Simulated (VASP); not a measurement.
A run of VASP 6.6.1:

INCAR

```
SYSTEM = YCu
PREC = Accurate
ENCUT = 600
EDIFF = 1E-6
ISMEAR = -1
SIGMA = 0.05
LREAL = .False.
LASPH = .True.
NELM = 60
ALGO = Normal
ISIF = 3
LWAVE = .False.
LCHARG = .False.
GGA = PS
IVDW = 11
IBRION = 2
NSW = 60
EDIFFG = -0.02
```

The input KPOINTS:

```
regular mesh
0
Gamma
  8 8 8
  0 0 0
```

File POSCAR:

```
YCu
1.0
    3.4581153900      0.0000000000      0.0000000000
    0.0000000000      3.4581153900      0.0000000000
    0.0000000000      0.0000000000      3.4581153900
Y Cu
1 1
Direct
    0.0000000000      0.0000000000      0.0000000000
    0.5000000000      0.5000000000      0.5000000000
```

Potentials or basis: VASP PAW PBE potentials, release 64 (Y_sv, Cu).

Launch:

```bash
$ cat potpaw_PBE.64/Y_sv/POTCAR potpaw_PBE.64/Cu/POTCAR > POTCAR
$ mpirun -np 1 vasp_std > vasp.out
```

Hardware: 1 thread of Intel(R) Xeon(R) Platinum 8488C (Sapphire Rapids), with other jobs on the host.

Q: Estimate the wall time of this run.

A: Run time: 93 s on 1 thread of Intel(R) Xeon(R) Platinum 8488C (Sapphire Rapids), with other jobs on the host, peak memory 0.21 GiB. Counts: scf iterations 40, k points 35, ion steps 3.
